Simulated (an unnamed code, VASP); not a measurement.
# Cross-check of MoSe2 between VASP and the unnamed code, part 2 of 3

Wanted: the spread between two codes on one cell, functional and k mesh. The cell is taken from a series of runs on this material, whose earlier steps may have relaxed, scaled, displaced or heated it; both programs get it as it stands.

VASP 6.6.1 and the unnamed code.

So far: Starting point; the unnamed code: zone-centre phonons, LDA.

### Step 3. VASP: zone-centre phonons, LDA

Level of this step: LDA, no spin polarisation; plane waves and PAW (Se, Mo_sv) (VASP).

The same cell, functional (in two slightly different forms) and mesh now go to VASP, with its own data sets.

Lines of VASP's logs that name or quote its potential files are left out.

File INCAR:

```
SYSTEM = MoSe2
PREC = Accurate
ENCUT = 500
EDIFF = 1E-08
NELM = 120
ISMEAR = 0
SIGMA = 0.01
LREAL = .FALSE.
ALGO = Normal
GGA = CA
NBANDS = 32
LASPH = .TRUE.
LORBIT = 11
LWAVE = .FALSE.
LCHARG = .FALSE.
ISIF = 2
IBRION = 8
LEPSILON = .TRUE.
GGA_COMPAT = .FALSE.
EFERMI = MIDGAP
KPAR = 2
```

File POSCAR:

```
MoSe2
1.0
    3.1955770760      0.0000000000      0.0000000000
   -1.5977885380      2.7674509276      0.0000000000
    0.0000000000      0.0000000000     12.1117643513
Se Mo
4 2
Direct
    0.3333333333      0.6666666667      0.6126159071
    0.6666666667      0.3333333333      0.1126159071
    0.3333333333      0.6666666667      0.8873840929
    0.6666666667      0.3333333333      0.3873840929
    0.3333333333      0.6666666667      0.2500000000
    0.6666666667      0.3333333333      0.7500000000
```

File KPOINTS:

```
Automatic mesh
0
Gamma
12 12 3
0 0 0
```

The projector-augmented-wave data sets are Se and Mo_sv (LDA family, release 64).

Run with:

```
$ mpirun -np 2 vasp_std
```

What it wrote:

```text
[banner, memory and clock lines left out]
running    2 mpi-ranks, on    1 nodes
 distrk:  each k-point on    1 cores,    2 groups
 distr:  one band on    1 cores,    1 groups

 POSCAR found type information on POSCAR SeMo
 POSCAR found :  2 types and       6 ions
 LDA part: xc-table for (Slater(with rela. corr.)+CA(PZ))
 , standard interpolation
 POSCAR, INCAR and KPOINTS ok, starting setup
 FFT: planning ... GRIDC
 FFT: planning ... GRID_SOFT
 FFT: planning ... GRID
 WAVECAR not read
 entering main loop
       N       E                     dE             d eps       ncg     rms          rms(c)
DAV:   1     0.458689305676E+03    0.45869E+03   -0.28437E+04  2720   0.150E+03
DAV:   2    -0.207248165257E+02   -0.47941E+03   -0.46827E+03  2944   0.397E+02
DAV:   3    -0.465191819887E+02   -0.25794E+02   -0.25553E+02  3040   0.791E+01
DAV:   4    -0.469856235058E+02   -0.46644E+00   -0.46455E+00  2880   0.105E+01
DAV:   5    -0.469944758791E+02   -0.88524E-02   -0.88480E-02  3008   0.125E+00    0.294E+01
DAV:   6    -0.456838874094E+02    0.13106E+01   -0.10619E+01  2840   0.193E+01    0.803E+00
DAV:   7    -0.454435596285E+02    0.24033E+00   -0.66582E+00  2680   0.132E+01    0.752E+00
DAV:   8    -0.451146543303E+02    0.32891E+00   -0.12598E+00  2872   0.643E+00    0.181E+00
DAV:   9    -0.451180292385E+02   -0.33749E-02   -0.10164E-01  3104   0.152E+00    0.896E-01
DAV:  10    -0.451132307858E+02    0.47985E-02   -0.23651E-02  2992   0.963E-01    0.955E-02
DAV:  11    -0.451132967073E+02   -0.65922E-04   -0.89601E-04  2904   0.161E-01    0.385E-02
DAV:  12    -0.451132922148E+02    0.44925E-05   -0.42964E-05  3008   0.340E-02    0.221E-02
DAV:  13    -0.451132914345E+02    0.78024E-06   -0.24553E-05  3088   0.268E-02    0.135E-02
DAV:  14    -0.451132909376E+02    0.49692E-06   -0.38078E-06  2960   0.121E-02    0.107E-03
DAV:  15    -0.451132909577E+02   -0.20043E-07   -0.13098E-07  2792   0.172E-03    0.138E-03
DAV:  16    -0.451132909464E+02    0.11245E-07   -0.54341E-08  2520   0.140E-03    0.176E-04
DAV:  17    -0.451132909468E+02   -0.42928E-09   -0.22676E-09  1712   0.305E-04
   1 F= -.45113291E+02 E0= -.45113291E+02  d E =0.000000E+00
 Linear response reoptimize wavefunctions to high precision
DAV:   1    -0.451132909469E+02   -0.60936E-10   -0.15383E-10  1712   0.754E-05
 Linear response G [H, r] |phi>, progress :
  Direction:   1
       N       E                     dE             d eps       ncg     rms
RMM:   1    -0.284089837871E+03   -0.28409E+03   -0.16787E+02  4346   0.294E+02
RMM:   2    -0.258477986777E+03    0.25612E+02   -0.13240E+02  3758   0.493E+01
RMM:   3    -0.260108890842E+03   -0.16309E+01   -0.11685E+01  4431   0.120E+01
RMM:   4    -0.260249079703E+03   -0.14019E+00   -0.12065E+00  4652   0.301E+00
RMM:   5    -0.260260119989E+03   -0.11040E-01   -0.98879E-02  4824   0.919E-01
RMM:   6    -0.260261512070E+03   -0.13921E-02   -0.12825E-02  4930   0.312E-01
RMM:   7    -0.260261606178E+03   -0.94108E-04   -0.24838E-03  5019   0.654E-02
RMM:   8    -0.260261626325E+03   -0.20147E-04   -0.67105E-04  4983   0.213E-02
RMM:   9    -0.260261632205E+03   -0.58792E-05    0.82258E-04  5113   0.937E-03
RMM:  10    -0.260261631680E+03    0.52453E-06   -0.18185E-04  5040   0.546E-03
RMM:  11    -0.260261632347E+03   -0.66712E-06   -0.39113E-05  5060   0.405E-03
RMM:  12    -0.260261632218E+03    0.12939E-06   -0.28270E-04  4888   0.357E-03
RMM:  13    -0.260261632726E+03   -0.50869E-06    0.10469E-04  4615   0.338E-03
RMM:  14    -0.260261633147E+03   -0.42094E-06   -0.29621E-04  4377   0.330E-03
RMM:  15    -0.260261632906E+03    0.24105E-06    0.41228E-05  4296   0.328E-03
 Linear response G [H, r] |phi>, progress :
  Direction:   2
       N       E                     dE             d eps       ncg     rms
RMM:   1    -0.293767986728E+03   -0.29377E+03   -0.32006E+02  4407   0.295E+02
RMM:   2    -0.273262933368E+03    0.20505E+02   -0.13487E+02  3867   0.488E+01
RMM:   3    -0.275112198184E+03   -0.18493E+01   -0.12725E+01  4422   0.120E+01
RMM:   4    -0.275251766463E+03   -0.13957E+00   -0.12878E+00  4680   0.298E+00
RMM:   5    -0.275260510949E+03   -0.87445E-02   -0.10703E-01  4836   0.910E-01
RMM:   6    -0.275262043619E+03   -0.15327E-02   -0.12736E-02  4989   0.308E-01
RMM:   7    -0.275262141568E+03   -0.97948E-04   -0.56240E-04  4998   0.631E-02
RMM:   8    -0.275262149619E+03   -0.80513E-05   -0.13385E-03  5010   0.211E-02
RMM:   9    -0.275262157643E+03   -0.80244E-05   -0.89186E-04  5081   0.992E-03
RMM:  10    -0.275262158023E+03   -0.37928E-06   -0.37852E-04  5032   0.610E-03
RMM:  11    -0.275262159566E+03   -0.15434E-05   -0.47960E-04  5009   0.477E-03
RMM:  12    -0.275262160235E+03   -0.66922E-06    0.19355E-04  4831   0.431E-03
RMM:  13    -0.275262162199E+03   -0.19637E-05   -0.25038E-04  4516   0.411E-03
RMM:  14    -0.275262159201E+03    0.29977E-05   -0.22764E-04  4283   0.405E-03
RMM:  15    -0.275262161073E+03   -0.18721E-05   -0.21954E-04  4175   0.402E-03
[...]
RMM:   4    -0.513995928037E+01   -0.92740E-01   -0.17969E-01  9025   0.224E+00    0.435E-01
RMM:   5    -0.516401751390E+01   -0.24058E-01    0.86467E-03  9351   0.557E-01    0.978E-02
RMM:   6    -0.516882334931E+01   -0.48058E-02   -0.14634E-02  9244   0.149E-01    0.343E-02
RMM:   7    -0.516716926660E+01    0.16541E-02   -0.21226E-03  9538   0.548E-02    0.127E-02
[...]
RMM:   5    -0.693192647235E-01    0.14681E-04   -0.15123E-05 25747   0.940E-03    0.382E-03
RMM:   6    -0.693046647864E-01    0.14600E-04   -0.15251E-06 24859   0.443E-03    0.498E-04
RMM:   7    -0.693064495618E-01   -0.17848E-05   -0.55241E-07 25839   0.106E-03    0.252E-04
RMM:   8    -0.693074517174E-01   -0.10022E-05    0.54947E-08 26651   0.316E-04    0.105E-04
RMM:   9    -0.693078869041E-01   -0.43519E-06    0.86451E-08 26393   0.137E-04    0.365E-05
RMM:  10    -0.693079384762E-01   -0.51572E-07    0.14634E-07 26180   0.731E-05    0.196E-05
RMM:  11    -0.693079648752E-01   -0.26399E-07    0.87870E-08 27717   0.561E-05    0.567E-06
RMM:  12    -0.693079832541E-01   -0.18379E-07    0.79730E-08 27003   0.467E-05    0.146E-06
RMM:  13    -0.693079876958E-01   -0.44418E-08    0.73049E-08 24024   0.436E-05    0.722E-07
 first order change of Fermi-energy   0.73142E-05
 force on displaced ion       1 direction 1 :  -9.422  -0.000  -0.000
 Born effective charge ion    1 direction 1 :   0.979  -0.000  -0.000
 Linear response progress:
  Degree of freedom:   2/  4
       N       E                     dE             d eps       ncg     rms          rms(c)
RMM:   1    -0.137294228976E+00   -0.13729E+00   -0.15948E-02  8079   0.131E+00
RMM:   2    -0.123895286718E+00    0.13399E-01   -0.82833E-03  5018   0.358E-01    0.284E-01
RMM:   3    -0.123868980747E+00    0.26306E-04   -0.13802E-03  5364   0.115E-01    0.213E-01
RMM:   4    -0.123940555505E+00   -0.71575E-04   -0.40740E-04  5076   0.743E-02    0.375E-02
RMM:   5    -0.123932180116E+00    0.83754E-05   -0.13100E-04  4844   0.508E-02    0.121E-02
RMM:   6    -0.123930867334E+00    0.13128E-05   -0.20499E-05  5591   0.133E-02    0.559E-03
RMM:   7    -0.123926764636E+00    0.41027E-05   -0.36164E-06  5260   0.678E-03    0.231E-03
RMM:   8    -0.123927299091E+00   -0.53446E-06   -0.94398E-07  5392   0.261E-03    0.904E-04
RMM:   9    -0.123928104608E+00   -0.80552E-06   -0.82640E-07  5752   0.119E-03    0.359E-04
RMM:  10    -0.123928148633E+00   -0.44025E-07   -0.98456E-08  5509   0.477E-04    0.135E-04
RMM:  11    -0.123928277322E+00   -0.12869E-06   -0.18401E-07  5602   0.205E-04    0.451E-05
RMM:  12    -0.123928272669E+00    0.46534E-08   -0.43247E-08  5757   0.987E-05    0.216E-05
 first order change of Fermi-energy   0.55036E+00
 force on displaced ion       1 direction 3 :  -0.000   0.000 -17.212
 Born effective charge ion    1 direction 3 :   0.000  -0.000   0.767
 Linear response progress:
  Degree of freedom:   3/  4
       N       E                     dE             d eps       ncg     rms          rms(c)
RMM:   1    -0.849130293481E+00   -0.84913E+00    0.51981E-02 10290   0.221E+01
RMM:   2    -0.669907355466E+00    0.17922E+00   -0.29174E-01 13317   0.318E+00    0.160E-01
RMM:   3    -0.675212390222E+00   -0.53050E-02   -0.22837E-02 17708   0.765E-01    0.869E-02
RMM:   4    -0.674603324822E+00    0.60907E-03   -0.80912E-04 20460   0.145E-01    0.412E-02
RMM:   5    -0.674400088038E+00    0.20324E-03   -0.10656E-04 20239   0.412E-02    0.562E-03
RMM:   6    -0.674459806074E+00   -0.59718E-04   -0.77635E-05 19732   0.156E-02    0.150E-03
RMM:   7    -0.674489080001E+00   -0.29274E-04   -0.54012E-05 20153   0.712E-03    0.750E-04
RMM:   8    -0.674497576455E+00   -0.84965E-05   -0.27868E-05 20513   0.335E-03    0.468E-04
RMM:   9    -0.674503811969E+00   -0.62355E-05   -0.15736E-05 19394   0.189E-03    0.820E-05
RMM:  10    -0.674503468387E+00    0.34358E-06   -0.85849E-06 22101   0.100E-03    0.683E-05
RMM:  11    -0.674503840135E+00   -0.37175E-06   -0.54902E-06 21398   0.578E-04    0.553E-05
RMM:  12    -0.674504973826E+00   -0.11337E-05   -0.33279E-06 18985   0.429E-04    0.118E-05
RMM:  13    -0.674505087239E+00   -0.11341E-06   -0.18993E-06 22055   0.250E-04    0.487E-06
RMM:  14    -0.674504985235E+00    0.10200E-06   -0.10049E-06 20398   0.170E-04    0.831E-06
RMM:  15    -0.674505096381E+00   -0.11115E-06   -0.75808E-07 20328   0.135E-04    0.443E-06
RMM:  16    -0.674505150981E+00   -0.54600E-07   -0.31127E-07 21282   0.112E-04    0.185E-06
RMM:  17    -0.674505187366E+00   -0.36385E-07   -0.22526E-07 21861   0.957E-05    0.865E-07
RMM:  18    -0.674505197539E+00   -0.10173E-07   -0.31950E-08 21278   0.872E-05    0.450E-07
RMM:  19    -0.674505203948E+00   -0.64095E-08   -0.60686E-09 18301   0.816E-05    0.181E-07
 first order change of Fermi-energy  -0.94526E-04
 force on displaced ion       5 direction 1 : -19.491   0.001   0.000
 Born effective charge ion    5 direction 1 :  -1.957   0.000   0.000
 Linear response progress:
  Degree of freedom:   4/  4
       N       E                     dE             d eps       ncg     rms          rms(c)
RMM:   1    -0.102451208779E+01   -0.10245E+01    0.46344E-01  3604   0.225E+01
RMM:   2    -0.844352620191E+00    0.18016E+00   -0.31042E-01  4545   0.297E+00    0.161E-01
RMM:   3    -0.849568356432E+00   -0.52157E-02   -0.24508E-02  5582   0.711E-01    0.831E-02
RMM:   4    -0.848859903406E+00    0.70845E-03   -0.76225E-04  6060   0.137E-01    0.403E-02
RMM:   5    -0.848629541983E+00    0.23036E-03   -0.10430E-04  6607   0.372E-02    0.195E-02
RMM:   6    -0.848554268074E+00    0.75274E-04    0.16250E-05  6568   0.140E-02    0.264E-03
RMM:   7    -0.848577639756E+00   -0.23372E-04   -0.46441E-06  6546   0.506E-03    0.138E-03
RMM:   8    -0.848590869873E+00   -0.13230E-04   -0.53483E-06  6327   0.265E-03    0.555E-04
RMM:   9    -0.848589782713E+00    0.10872E-05   -0.35229E-07  6350   0.107E-03    0.243E-04
RMM:  10    -0.848589225349E+00    0.55736E-06   -0.20579E-06  6430   0.585E-04    0.108E-04
RMM:  11    -0.848589313492E+00   -0.88143E-07   -0.57322E-07  6824   0.317E-04    0.507E-05
RMM:  12    -0.848589576842E+00   -0.26335E-06    0.19077E-07  6775   0.234E-04    0.230E-05
RMM:  13    -0.848589657096E+00   -0.80254E-07   -0.96062E-08  7197   0.161E-04    0.114E-05
RMM:  14    -0.848589683375E+00   -0.26279E-07   -0.25103E-07  7310   0.127E-04    0.742E-06
RMM:  15    -0.848589712177E+00   -0.28802E-07   -0.14443E-07  6981   0.112E-04    0.140E-06
RMM:  16    -0.848589725980E+00   -0.13803E-07   -0.10452E-07  7419   0.102E-04    0.133E-06
RMM:  17    -0.848589727740E+00   -0.17594E-08   -0.84444E-08  6314   0.962E-05    0.130E-06
 first order change of Fermi-energy  -0.16653E-04
 force on displaced ion       5 direction 3 :   0.000   0.000 -29.508
 Born effective charge ion    5 direction 3 :   0.000  -0.000  -1.536
 Born effective charges drift removed
 Linear response finished
```

[end of part 2 of 3]

[Lines on the potential files, build, host, timing and source positions are cut from VASP's logs without a mark.]

[Logs are printed without paths, hosts, clocks, repeated set-up lines and the standing remarks that a program may print on its own settings, such as how far it seeks lower states.]

[Hosts, paths, dates, database ids (printed as entryN), source tags and the programs' standing remarks are cut or masked in the printed files.]

[VASP runs that did not converge can be left out without a line of their own.]
